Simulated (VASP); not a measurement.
# MgBr2: NMR shieldings, part 2 of 3

What are the shielding tensors of MgBr2? The cell is of the CdI2 type, one of the forms listed for this formula. The start is a cell from a database of measured crystal structures.

VASP 6.6.1, plane waves and PAW; the level of theory is named at each step.

So far. Step 2 (Ground state): The cell has a gap of 3.95 eV on this mesh and a pressure of -2.6 GPa, which holds the misfit of the given cell and coordinates with this functional, and any error of cutoff, mesh and data sets. Spin-orbit coupling is left out, which can shift or reorder these edges. Forces of up to 0.48 eV/Å remain in these settings, with PBE data sets under LDA.

The database entry behind the starting cell has ideal inner coordinates that were not refined, so it need not match the best structure at ambient conditions.

## Step 3: Shielding tensors

This step: chemical shifts by linear response (GIPAW), LDA; plane waves and PAW (Br, Mg) (VASP 6.6.1).

LCHIMAG computes the induced currents by linear response. It needs tightly converged orbitals and a cutoff well above the default; LEFG adds the field gradients at no cost.

File INCAR:

```
SYSTEM = MgBr2
PREC = Accurate
ENCUT = 310
EDIFF = 1E-09
NELM = 100
ISMEAR = 0
SIGMA = 0.01
LREAL = .FALSE.
ALGO = Normal
GGA = CA
NBANDS = 14
LWAVE = .FALSE.
LCHARG = .FALSE.
KPAR = 2
LCHIMAG = .TRUE.
LEFG = .TRUE.
DQ = 0.001
ICHIBARE = 1
LNMR_SYM_RED = .TRUE.
```

File POSCAR:

```
MgBr2
1.0
    3.8100000000      0.0000000000      0.0000000000
   -1.9050000000      3.2995567884      0.0000000000
    0.0000000000      0.0000000000      6.2600000000
Br Mg
2 1
Direct
    0.6666666667      0.3333333333      0.7500000000
    0.3333333333      0.6666666667      0.2500000000
    0.0000000000      0.0000000000      0.0000000000
```

File KPOINTS:

```
Automatic mesh
0
Gamma
6 6 3
0 0 0
```

Potentials, in the order of the species: Br and Mg (LDA family, release 64).

Started as:

```sh
$ mpirun -np 2 vasp_std
```

Log:

```text
[banner, memory and clock lines left out]
running    2 mpi-ranks, on    1 nodes
 distrk:  each k-point on    1 cores,    2 groups
 distr:  one band on    1 cores,    1 groups

 POSCAR found type information on POSCAR BrMg
 POSCAR found :  2 types and       3 ions
 LDA part: xc-table for (Slater(with rela. corr.)+CA(PZ))
 , standard interpolation
 POSCAR, INCAR and KPOINTS ok, starting setup
 FFT: planning ... GRIDC
 FFT: planning ... GRID_SOFT
 FFT: planning ... GRID
 WAVECAR not read
 entering main loop
       N       E                     dE             d eps       ncg     rms          rms(c)
DAV:   1     0.617269379670E+02    0.61727E+02   -0.48729E+03   484   0.612E+02
DAV:   2    -0.645477954717E+01   -0.68182E+02   -0.63174E+02   686   0.136E+02
DAV:   3    -0.108516325058E+02   -0.43969E+01   -0.43853E+01   626   0.390E+01
DAV:   4    -0.108848118135E+02   -0.33179E-01   -0.33177E-01   542   0.428E+00
DAV:   5    -0.108851197664E+02   -0.30795E-03   -0.30795E-03   638   0.407E-01    0.399E+00
DAV:   6    -0.106725589127E+02    0.21256E+00   -0.20824E-01   482   0.252E+00    0.253E+00
DAV:   7    -0.106304108262E+02    0.42148E-01   -0.99845E-02   554   0.171E+00    0.863E-01
DAV:   8    -0.106270576220E+02    0.33532E-02   -0.76366E-03   536   0.526E-01    0.666E-02
DAV:   9    -0.106269904582E+02    0.67164E-04   -0.37257E-04   614   0.142E-01    0.621E-02
DAV:  10    -0.106269874484E+02    0.30098E-05   -0.38717E-05   548   0.381E-02    0.232E-02
DAV:  11    -0.106269847231E+02    0.27253E-05   -0.82618E-06   584   0.178E-02    0.596E-03
DAV:  12    -0.106269845223E+02    0.20086E-06   -0.58881E-07   572   0.500E-03    0.281E-03
DAV:  13    -0.106269845108E+02    0.11464E-07   -0.89903E-08   578   0.186E-03    0.112E-03
DAV:  14    -0.106269845076E+02    0.32312E-08   -0.81193E-09   554   0.615E-04    0.325E-04
DAV:  15    -0.106269845074E+02    0.20236E-09   -0.44775E-10   322   0.136E-04
ion   1
     0.0000000     0.0000000    -0.0000000     0.0425930     0.0000000     0.0000000
     0.0000501     0.0000000    -0.0000000     0.0425930     0.0000000     0.0000000
     0.0000689     0.0000000    -0.0000000     0.0425930     0.0000000     0.0000000
     0.0000949     0.0000000    -0.0000000     0.0425930     0.0000000     0.0000000
     0.0001307     0.0000000    -0.0000000     0.0425930     0.0000000     0.0000000

     0.0000000     0.0000000    -0.0000000     6.6681728     0.0000000     0.0000000
     0.0000501     0.0000000    -0.0000000     6.6679044     0.0000000     0.0000000
     0.0000689     0.0000000    -0.0000000     6.6677577     0.0000000     0.0000000
     0.0000949     0.0000000    -0.0000000     6.6675223     0.0000000     0.0000000
     0.0001307     0.0000000    -0.0000000     6.6671463     0.0000000     0.0000000

ion   2
     0.0000000     0.0000000    -0.0000000     0.0425930     0.0000000     0.0000000
     0.0000501     0.0000000    -0.0000000     0.0425930     0.0000000     0.0000000
     0.0000689     0.0000000    -0.0000000     0.0425930     0.0000000     0.0000000
     0.0000949     0.0000000    -0.0000000     0.0425930     0.0000000     0.0000000
     0.0001307     0.0000000    -0.0000000     0.0425930     0.0000000     0.0000000

     0.0000000     0.0000000    -0.0000000     6.6681728     0.0000000     0.0000000
     0.0000501     0.0000000    -0.0000000     6.6679044     0.0000000     0.0000000
     0.0000689     0.0000000    -0.0000000     6.6677577     0.0000000     0.0000000
     0.0000949     0.0000000    -0.0000000     6.6675223     0.0000000     0.0000000
     0.0001307     0.0000000    -0.0000000     6.6671463     0.0000000     0.0000000

ion   3
     0.0000000     0.0000000    -0.0000000    -0.0303944    -0.0000000     0.0000000
     0.0000337     0.0000000    -0.0000000    -0.0303944    -0.0000000     0.0000000
     0.0000464     0.0000000    -0.0000000    -0.0303944    -0.0000000     0.0000000
     0.0000638     0.0000000    -0.0000000    -0.0303944    -0.0000000     0.0000000
     0.0000879     0.0000000    -0.0000000    -0.0303944    -0.0000000     0.0000000

     0.0000000     0.0000000    -0.0000000    -0.3242710     0.0000000     0.0000000
     0.0000337     0.0000000    -0.0000000    -0.3242706     0.0000000     0.0000000
     0.0000464     0.0000000    -0.0000000    -0.3242704     0.0000000     0.0000000
     0.0000638     0.0000000    -0.0000000    -0.3242701     0.0000000     0.0000000
     0.0000879     0.0000000    -0.0000000    -0.3242695     0.0000000     0.0000000

   1 F= -.10626985E+02 E0= -.10626985E+02  d E =-.722511E-56
DAV:   1    -0.672571966240E+02   -0.67257E+02   -0.57686E-11   238   0.289E-05
DAV:   2    -0.672571966241E+02   -0.35840E-10   -0.21192E-12   238   0.947E-06
BDIR= 1  IDIR= 2  IQ= -1
DAV:   1    -0.134501053234E+03   -0.13450E+03   -0.95390E-03  1132   0.588E-01
DAV:   2    -0.134501147182E+03   -0.93948E-04   -0.93948E-04  1132   0.169E-01
DAV:   3    -0.134501147478E+03   -0.29552E-06   -0.29549E-06  1248   0.119E-02
DAV:   4    -0.134501147480E+03   -0.27584E-08   -0.27746E-08  1198   0.114E-03
DAV:   5    -0.134501147480E+03   -0.66450E-10   -0.36528E-10   910   0.130E-04
       N       E                     dE             d eps       ncg     rms
RMM:   1    -0.625366638321E+02   -0.62537E+02   -0.13255E+02  1783   0.397E+01
RMM:   2    -0.639124829352E+02   -0.13758E+01   -0.32951E+00  1960   0.543E+00
RMM:   3    -0.639886920342E+02   -0.76209E-01   -0.70007E-02  1992   0.848E-01
RMM:   4    -0.639917823515E+02   -0.30903E-02   -0.63622E-03  2017   0.198E-01
RMM:   5    -0.639921039868E+02   -0.32164E-03   -0.40129E-04  2032   0.491E-02
RMM:   6    -0.639921251348E+02   -0.21148E-04   -0.48429E-05  2038   0.139E-02
RMM:   7    -0.639921277660E+02   -0.26313E-05   -0.32617E-06  1829   0.377E-03
RMM:   8    -0.639921279445E+02   -0.17846E-06   -0.43833E-07  1637   0.114E-03
RMM:   9    -0.639921279668E+02   -0.22309E-07   -0.27927E-08  1476   0.330E-04
RMM:  10    -0.639921279683E+02   -0.15388E-08   -0.36695E-09  1376   0.122E-04
RMM:  11    -0.639921279685E+02   -0.20981E-09   -0.25440E-10  1290   0.606E-05
BDIR= 1  IDIR= 2  IQ=  0
DAV:   1    -0.134514393629E+03   -0.13451E+03   -0.68494E-11   512   0.587E-05
DAV:   2    -0.134514393629E+03   -0.28251E-10   -0.51922E-12   494   0.192E-05
       N       E                     dE             d eps       ncg     rms
RMM:   1    -0.625364736585E+02   -0.62536E+02   -0.13253E+02  1782   0.397E+01
RMM:   2    -0.639099524398E+02   -0.13735E+01   -0.32813E+00  1959   0.543E+00
RMM:   3    -0.639859710880E+02   -0.76019E-01   -0.69862E-02  1979   0.847E-01
RMM:   4    -0.639890518577E+02   -0.30808E-02   -0.63385E-03  2003   0.198E-01
[...]
N       E                     dE             d eps       ncg     rms
RMM:   1    -0.626131257152E+02   -0.62613E+02   -0.13447E+02  1807   0.401E+01
RMM:   2    -0.639023811182E+02   -0.12893E+01   -0.32030E+00  1992   0.547E+00
RMM:   3    -0.639810169004E+02   -0.78636E-01   -0.81634E-02  2006   0.931E-01
RMM:   4    -0.639848201613E+02   -0.38033E-02   -0.71967E-03  2012   0.228E-01
RMM:   5    -0.639852221139E+02   -0.40195E-03   -0.58967E-04  2021   0.611E-02
RMM:   6    -0.639852572508E+02   -0.35137E-04   -0.80808E-05  2019   0.179E-02
RMM:   7    -0.639852606794E+02   -0.34286E-05   -0.52822E-06  1844   0.485E-03
RMM:   8    -0.639852610002E+02   -0.32079E-06   -0.65598E-07  1706   0.150E-03
RMM:   9    -0.639852610399E+02   -0.39658E-07   -0.65899E-08  1548   0.463E-04
RMM:  10    -0.639852610440E+02   -0.41151E-08   -0.86001E-09  1438   0.166E-04
RMM:  11    -0.639852610445E+02   -0.51887E-09   -0.85817E-10  1310   0.725E-05
BDIR= 3  IDIR= 1  IQ=  0
DAV:   1    -0.134514393629E+03   -0.13451E+03   -0.68774E-11   512   0.587E-05
DAV:   2    -0.134514393629E+03    0.18332E-10   -0.55882E-12   494   0.192E-05
       N       E                     dE             d eps       ncg     rms
RMM:   1    -0.626336987095E+02   -0.62634E+02   -0.13457E+02  1805   0.401E+01
RMM:   2    -0.639230729645E+02   -0.12894E+01   -0.31982E+00  1992   0.547E+00
RMM:   3    -0.640016526848E+02   -0.78580E-01   -0.81480E-02  2006   0.930E-01
RMM:   4    -0.640054433609E+02   -0.37907E-02   -0.71733E-03  2003   0.228E-01
RMM:   5    -0.640058432960E+02   -0.39994E-03   -0.58581E-04  2010   0.609E-02
RMM:   6    -0.640058781561E+02   -0.34860E-04   -0.80153E-05  2006   0.178E-02
RMM:   7    -0.640058815513E+02   -0.33952E-05   -0.52282E-06  1821   0.482E-03
RMM:   8    -0.640058818700E+02   -0.31862E-06   -0.66332E-07  1675   0.149E-03
RMM:   9    -0.640058819077E+02   -0.37701E-07   -0.62568E-08  1518   0.449E-04
RMM:  10    -0.640058819115E+02   -0.38761E-08   -0.78807E-09  1413   0.161E-04
RMM:  11    -0.640058819120E+02   -0.50208E-09   -0.83752E-10  1285   0.724E-05
BDIR= 3  IDIR= 1  IQ=  1
DAV:   1    -0.134513551876E+03   -0.13451E+03   -0.95297E-03  1150   0.588E-01
DAV:   2    -0.134513646444E+03   -0.94568E-04   -0.94568E-04  1114   0.169E-01
DAV:   3    -0.134513646744E+03   -0.30006E-06   -0.30009E-06  1272   0.119E-02
DAV:   4    -0.134513646747E+03   -0.28587E-08   -0.28245E-08  1144   0.114E-03
DAV:   5    -0.134513646747E+03   -0.92371E-11   -0.38411E-10   998   0.130E-04
       N       E                     dE             d eps       ncg     rms
RMM:   1    -0.626533346893E+02   -0.62653E+02   -0.13467E+02  1805   0.401E+01
RMM:   2    -0.639427949299E+02   -0.12895E+01   -0.31931E+00  1992   0.547E+00
RMM:   3    -0.640213337767E+02   -0.78539E-01   -0.81346E-02  2006   0.930E-01
RMM:   4    -0.640251132451E+02   -0.37795E-02   -0.71537E-03  2012   0.228E-01
RMM:   5    -0.640255115299E+02   -0.39828E-03   -0.58311E-04  2021   0.609E-02
RMM:   6    -0.640255461541E+02   -0.34624E-04   -0.79576E-05  2019   0.178E-02
RMM:   7    -0.640255495221E+02   -0.33680E-05   -0.51865E-06  1844   0.483E-03
RMM:   8    -0.640255498376E+02   -0.31551E-06   -0.65696E-07  1707   0.149E-03
RMM:   9    -0.640255498748E+02   -0.37147E-07   -0.61519E-08  1545   0.448E-04
RMM:  10    -0.640255498786E+02   -0.38020E-08   -0.77208E-09  1435   0.161E-04
RMM:  11    -0.640255498790E+02   -0.49013E-09   -0.81734E-10  1310   0.722E-05
BDIR= 3  IDIR= 2  IQ= -1
DAV:   1    -0.134501053234E+03   -0.13450E+03   -0.95390E-03  1132   0.588E-01
DAV:   2    -0.134501147182E+03   -0.93948E-04   -0.93948E-04  1132   0.169E-01
DAV:   3    -0.134501147478E+03   -0.29541E-06   -0.29549E-06  1248   0.119E-02
DAV:   4    -0.134501147480E+03   -0.28152E-08   -0.27746E-08  1198   0.114E-03
DAV:   5    -0.134501147480E+03   -0.95497E-11   -0.36532E-10   910   0.130E-04
       N       E                     dE             d eps       ncg     rms
RMM:   1    -0.625919573626E+02   -0.62592E+02   -0.13419E+02  1778   0.402E+01
RMM:   2    -0.639174056744E+02   -0.13254E+01   -0.34014E+00  1923   0.559E+00
RMM:   3    -0.639979674204E+02   -0.80562E-01   -0.78702E-02  1921   0.931E-01
RMM:   4    -0.640016459304E+02   -0.36785E-02   -0.73311E-03  1936   0.227E-01
RMM:   5    -0.640020186445E+02   -0.37271E-03   -0.53325E-04  1942   0.588E-02
RMM:   6    -0.640020499417E+02   -0.31297E-04   -0.70624E-05  1946   0.171E-02
RMM:   7    -0.640020531915E+02   -0.32498E-05   -0.48904E-06  1713   0.469E-03
RMM:   8    -0.640020534889E+02   -0.29741E-06   -0.61164E-07  1587   0.145E-03
RMM:   9    -0.640020535272E+02   -0.38337E-07   -0.61001E-08  1428   0.457E-04
RMM:  10    -0.640020535311E+02   -0.38558E-08   -0.84629E-09  1302   0.164E-04
RMM:  11    -0.640020535315E+02   -0.46411E-09   -0.73685E-10  1157   0.704E-05
BDIR= 3  IDIR= 2  IQ=  0
DAV:   1    -0.134514393629E+03   -0.13451E+03   -0.68867E-11   512   0.587E-05
DAV:   2    -0.134514393629E+03   -0.21316E-11   -0.48283E-12   494   0.192E-05
       N       E                     dE             d eps       ncg     rms
RMM:   1    -0.625966866187E+02   -0.62597E+02   -0.13420E+02  1777   0.402E+01
RMM:   2    -0.639214220888E+02   -0.13247E+01   -0.33955E+00  1922   0.559E+00
RMM:   3    -0.640018116245E+02   -0.80390E-01   -0.78548E-02  1915   0.931E-01
RMM:   4    -0.640054767510E+02   -0.36651E-02   -0.72954E-03  1930   0.226E-01
RMM:   5    -0.640058473114E+02   -0.37056E-03   -0.53028E-04  1931   0.587E-02
RMM:   6    -0.640058783852E+02   -0.31074E-04   -0.70132E-05  1942   0.170E-02
RMM:   7    -0.640058815979E+02   -0.32127E-05   -0.48317E-06  1697   0.467E-03
RMM:   8    -0.640058818913E+02   -0.29340E-06   -0.60299E-07  1570   0.144E-03
RMM:   9    -0.640058819289E+02   -0.37645E-07   -0.59792E-08  1412   0.454E-04
RMM:  10    -0.640058819327E+02   -0.37799E-08   -0.82998E-09  1300   0.163E-04
RMM:  11    -0.640058819331E+02   -0.45145E-09   -0.71414E-10  1147   0.700E-05
BDIR= 3  IDIR= 2  IQ=  1
DAV:   1    -0.134527552410E+03   -0.13453E+03   -0.95340E-03  1138   0.588E-01
DAV:   2    -0.134527646314E+03   -0.93904E-04   -0.93904E-04  1120   0.169E-01
DAV:   3    -0.134527646608E+03   -0.29428E-06   -0.29429E-06  1260   0.119E-02
DAV:   4    -0.134527646611E+03   -0.27876E-08   -0.27518E-08  1180   0.114E-03
DAV:   5    -0.134527646611E+03   -0.52722E-10   -0.35631E-10   916   0.130E-04
       N       E                     dE             d eps       ncg     rms
RMM:   1    -0.626005067324E+02   -0.62601E+02   -0.13421E+02  1778   0.402E+01
RMM:   2    -0.639244340598E+02   -0.13239E+01   -0.33889E+00  1921   0.559E+00
RMM:   3    -0.640046569487E+02   -0.80223E-01   -0.78396E-02  1916   0.931E-01
RMM:   4    -0.640083053177E+02   -0.36484E-02   -0.72250E-03  1935   0.226E-01
RMM:   5    -0.640086772968E+02   -0.37198E-03   -0.53852E-04  1945   0.590E-02
RMM:   6    -0.640087082609E+02   -0.30964E-04   -0.69530E-05  1946   0.170E-02
RMM:   7    -0.640087114408E+02   -0.31799E-05   -0.47901E-06  1712   0.467E-03
RMM:   8    -0.640087117305E+02   -0.28971E-06   -0.59507E-07  1583   0.144E-03
RMM:   9    -0.640087117676E+02   -0.37025E-07   -0.58730E-08  1428   0.453E-04
RMM:  10    -0.640087117713E+02   -0.37095E-08   -0.81483E-09  1308   0.163E-04
RMM:  11    -0.640087117717E+02   -0.43877E-09   -0.68957E-10  1158   0.701E-05
       N       E                     dE             d eps       ncg     rms
RLQ:   1    -0.229538410818E+00   -0.22954E+00   -0.40443E-01  1268   0.206E+00
RLQ:   2    -0.235769197475E+00   -0.62308E-02   -0.12027E-02  1770   0.322E-01
RLQ:   3    -0.236245292816E+00   -0.47610E-03   -0.55387E-04  1770   0.597E-02
RLQ:   4    -0.236271122230E+00   -0.25829E-04   -0.53546E-05  1721   0.141E-02
RLQ:   5    -0.236273971564E+00   -0.28493E-05   -0.45789E-06  1538   0.392E-03
RLQ:   6    -0.236274227970E+00   -0.25641E-06   -0.52826E-07  1351   0.113E-03
RLQ:   7    -0.236274258386E+00   -0.30416E-07   -0.52681E-08  1215   0.363E-04
RLQ:   8    -0.236274261556E+00   -0.31705E-08   -0.64393E-09  1086   0.130E-04
RLQ:   9    -0.236274261940E+00   -0.38435E-09   -0.68227E-10   922   0.638E-05
```

The job ended after 99 s (2 MPI ranks of Intel Xeon 6975P-C (Granite Rapids), shared host; peak memory 0.43 GiB; 3 min of CPU time).

(Part 2 of 3 ends here.)

[Lines on the potential files, build, host, timing and source positions are cut from VASP's logs without a mark.]

[Logs are printed without paths, hosts, clocks, repeated set-up lines and the standing remarks that a program may print on its own settings, such as how far it seeks lower states.]

[Hosts, paths, dates, database ids (printed as entryN), source tags and the programs' standing remarks are cut or masked in the printed files.]
